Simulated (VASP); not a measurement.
# Ga16HO24 (a cell with a defect) in VASP: a series of runs, part 2 of 2

VASP 6.6.1. The steps go on from the part before.

## Step 3: Single point, PBE, collinear spin

INCAR reads:

```
SYSTEM = Ga16HO24
PREC = Accurate
ENCUT = 520
EDIFF = 1E-6
ISMEAR = -1
SIGMA = 0.01
LREAL = Auto
LASPH = .TRUE.
NELM = 150
ALGO = Normal
ISIF = 2
LWAVE = .FALSE.
LCHARG = .TRUE.
ISPIN = 2
MAGMOM = 0.01 0.01 0.01 0.01 0.01 0.01 0.01 0.01 0.01 0.01 0.01 0.01 0.01 0.01 0.01 0.01 0.01 0.01 0.01 0.01 0.01 0.01 0.01 0.01 0.01 0.01 0.01 0.01 0.01 0.01 0.01 0.01 0.01 0.01 0.01 0.01 0.01 0.01 0.01 0.01 0
LORBIT = 11
NUPDOWN = 1.0
GGA = PE
LELF = .TRUE.
LVHAR = .TRUE.
NBANDS = 206
```

KPOINTS reads:

```
regular mesh
0
G
  1 1 1
  0 0 0
```

POSCAR reads:

```
Ga16HO24
1.0
    2.5289754500      1.4601046700      4.5413080100
   -5.0579508900      2.9202093400      9.0826160100
    0.0000000000     -5.8404185800      9.0826160400
Ga O H
16 24 1
Direct
    0.8175462031      0.4517365484      0.4284856098
    0.6692687164      0.3274237313      0.3167578130
    0.1355834251      0.0682341844      0.0764138886
    0.3596622921      0.1734718518      0.1706055312
    0.8526202608      0.4287027998      0.9285643949
    0.6450855470      0.3226958005      0.8198600228
    0.1300311580      0.0622083158      0.5801163666
    0.3603494188      0.1686028299      0.6922983982
    0.8500732384      0.9329098786      0.4270120389
    0.6348033472      0.8269352890      0.3231253823
    0.1458235435      0.5725386079      0.0706119299
    0.3524116859      0.6792755755      0.1783342776
    0.8515637026      0.9279798875      0.9293367589
    0.6402991414      0.8208205061      0.8205167848
    0.1258756020      0.5734109267      0.5767342618
    0.3500517308      0.6751730706      0.6821841310
    0.7502148530      0.2137660031      0.0335562745
    0.4391197868      0.0255267722      0.3801734995
    0.0665822813      0.3682993361      0.2233172577
    0.2524440778      0.2961121821      0.4321942515
    0.9438919393      0.1322576190      0.2695498518
    0.5529547461      0.4805963978      0.1204416922
    0.7394931040      0.2197828586      0.5339491080
    0.4471694180      0.0165973300      0.8849704457
    0.0516363016      0.3682631523      0.7238386845
    0.2510667843      0.2847482637      0.9604942260
    0.9510746954      0.1307870658      0.7659376043
    0.5399179886      0.4811714054      0.6242713529
    0.7485680271      0.7136680924      0.0369064132
    0.4404693074      0.5225031089      0.3814161128
    0.0443500239      0.8705153959      0.2312647370
    0.2423393793      0.7873343232      0.4651197284
    0.9401639254      0.6349455651      0.2697372947
    0.5473557179      0.9785049876      0.1209173682
    0.7383214660      0.7167301424      0.5370263507
    0.4494193732      0.5197364741      0.8800693925
    0.0426095046      0.8674116231      0.7323192339
    0.2465126213      0.7859918876      0.9643557228
    0.9435565035      0.6287985594      0.7712795961
    0.5415512763      0.9839108743      0.6197006641
    0.2742523395      0.2817382898      0.3424988945
```

Potentials or basis: VASP PAW PBE potentials, release 64 (Ga_d, O, H).

On the command line:

```sh
$ cat potpaw_PBE.64/Ga_d/POTCAR potpaw_PBE.64/O/POTCAR potpaw_PBE.64/H/POTCAR > POTCAR
$ mpirun -np 1 vasp_gam > vasp.out
```

OUTCAR:

```text
SYSTEM = Ga16HO24
   PREC = Accurate
   ENCUT = 520
   EDIFF = 1E-6
   ISMEAR = -1
   LREAL = Auto
   LASPH = .TRUE.
   NELM = 150
   ISIF = 2
   ISPIN = 2
   LORBIT = 11
   NUPDOWN = 1.0
   GGA = PE

 ion  position               nearest neighbor table
   1  0.818  0.452  0.428-  28 1.87  33 1.92  20 1.99  30 1.99  19 2.25  23 2.28   2 2.83  15 2.89

   2  0.669  0.327  0.317-  21 1.94  19 1.99  20 1.99  22 2.00  30 2.05  23 2.11   1 2.83
   3  0.136  0.068  0.076-  17 1.90  24 1.94  31 1.96  21 2.07  34 2.09  26 2.21   4 2.83
   4  0.360  0.173  0.171-  17 1.91  19 1.96  34 2.00  18 2.03  21 2.07  26 2.14   3 2.83  10 2.92

   5  0.853  0.429  0.929-  26 1.91  22 1.94  39 1.98  36 2.07  25 2.15  17 2.18   6 2.89
   6  0.645  0.323  0.820-  26 1.91  27 1.95  28 1.98  25 2.05  36 2.08  17 2.17   5 2.89
   7  0.130  0.062  0.580-  37 1.93  18 1.94  23 1.95  27 2.05  40 2.09  20 2.35  13 2.92
   8  0.360  0.169  0.692-  24 1.91  25 1.92  23 1.92  40 2.06  27 2.09  14 2.91
   9  0.850  0.933  0.427-  32 1.91  40 1.94  21 1.98  31 2.08  18 2.09  35 2.21  10 2.88
  10  0.635  0.827  0.323-  32 1.91  33 1.95  34 1.99  31 2.07  18 2.07  35 2.16   9 2.88   4 2.92
[... 744 lines left out ...]
 -----------------------------------------------------------------------------------
    total drift:                               -0.009151     -0.011353      0.028977

  FREE ENERGIE OF THE ION-ELECTRON SYSTEM (eV)
  ---------------------------------------------------
  free  energy   TOTEN  =      -237.9932390195 eV

  energy  without entropy=     -237.9932390195  energy(sigma->0) =     -237.99323902

 total charge

# of ion       s       p       d       tot
------------------------------------------
    1        0.707   0.719  10.228  11.653
    2        0.683   0.700  10.238  11.621
    3        0.687   0.706  10.231  11.624
    4        0.687   0.711  10.240  11.637
    5        0.686   0.690  10.219  11.595
    6        0.683   0.700  10.231  11.614
[... 33 lines left out ...]
   40        1.565   3.480   0.000   5.044
   41        0.583   0.131   0.000   0.713
--------------------------------------------------
tot         49.101  95.360 163.614 308.075

 magnetization (x)

# of ion       s       p       d       tot
------------------------------------------
    1        0.034   0.002   0.000   0.037
    2        0.032   0.002   0.000   0.034
    3        0.030   0.002   0.000   0.032
    4        0.030   0.002   0.000   0.032
    5        0.031   0.002   0.000   0.033
    6        0.030   0.002   0.000   0.032
[... 33 lines left out ...]
   40        0.013  -0.002   0.000   0.011
   41        0.000   0.000   0.000   0.001
--------------------------------------------------
tot          0.801  -0.009   0.002   0.794
```

stdout:

```text
POSCAR found type information on POSCAR GaO H
 POSCAR found :  3 types and      41 ions
 scaLAPACK will be used
 LDA part: xc-table for (Slater+PW92), standard interpolation
 POSCAR, INCAR and KPOINTS ok, starting setup
 FFT: planning ... GRIDC
 FFT: planning ... GRID_SOFT
 FFT: planning ... GRID
 WAVECAR not read
 entering main loop
```

Wall time 13 min (1 thread of AMD EPYC 7R13, shared host); peak memory 0.75 GiB.

Results:

* Free energy: -237.9932 eV
* Pressure: 6.6 GPa
* Largest force: 0.124 eV/Å
* Net moment: 1.00 μB per cell
* Site moments: Ga +0.04, +0.03 (each value once); O +0.01; H +0.00 μB
* Valence electrons inside the program's atomic spheres: Ga 11.65, 11.62, 11.64, 11.60, 11.61, 11.63 (each value once); O 5.07, 5.05, 5.15, 5.06, 5.04, 5.08 (each value once); H 0.71

Forces on the atoms (eV/Å):
```
Ga   0.010 -0.017  0.006
Ga  -0.005 -0.010 -0.007
Ga   0.000  0.012 -0.010
Ga  -0.005 -0.001  0.016
Ga   0.006  0.000  0.001
Ga   0.000 -0.005 -0.012
Ga  -0.009  0.016  0.008
Ga  -0.015  0.020 -0.012
Ga   0.010 -0.009  0.003
Ga  -0.001 -0.004 -0.011
Ga  -0.005  0.005 -0.008
Ga  -0.010  0.007  0.008
Ga   0.005 -0.007  0.009
Ga   0.006 -0.011 -0.010
Ga  -0.003  0.011 -0.009
Ga  -0.004  0.007  0.009
O    0.000 -0.001  0.005
O    0.002 -0.006  0.005
O    0.009 -0.004  0.025
O    0.006 -0.069  0.077
O   -0.018 -0.003  0.002
O   -0.006 -0.007  0.000
O   -0.001  0.012  0.015
O    0.006 -0.010  0.002
O    0.002 -0.003  0.001
O   -0.005  0.001 -0.006
O   -0.003  0.004 -0.002
O   -0.010  0.002  0.000
O   -0.002  0.001 -0.004
O   -0.007 -0.008 -0.011
O    0.009 -0.010  0.003
O   -0.003  0.002 -0.003
O    0.000  0.016  0.002
O    0.000  0.008 -0.003
O    0.001 -0.001  0.004
O    0.009 -0.006 -0.002
O    0.007 -0.004  0.001
O   -0.002  0.002  0.003
O   -0.003  0.003  0.001
O    0.000  0.006  0.007
H    0.031  0.063 -0.102
```

Stress tensor (GPa, compression positive):
```
 6.03 -2.15 -1.12
-2.15  8.96 -0.53
-1.12 -0.53  4.75
```

Caveat: the k points lie up to 1.17 Å⁻¹ apart; the total moment is fixed, so each spin has its own Fermi level.
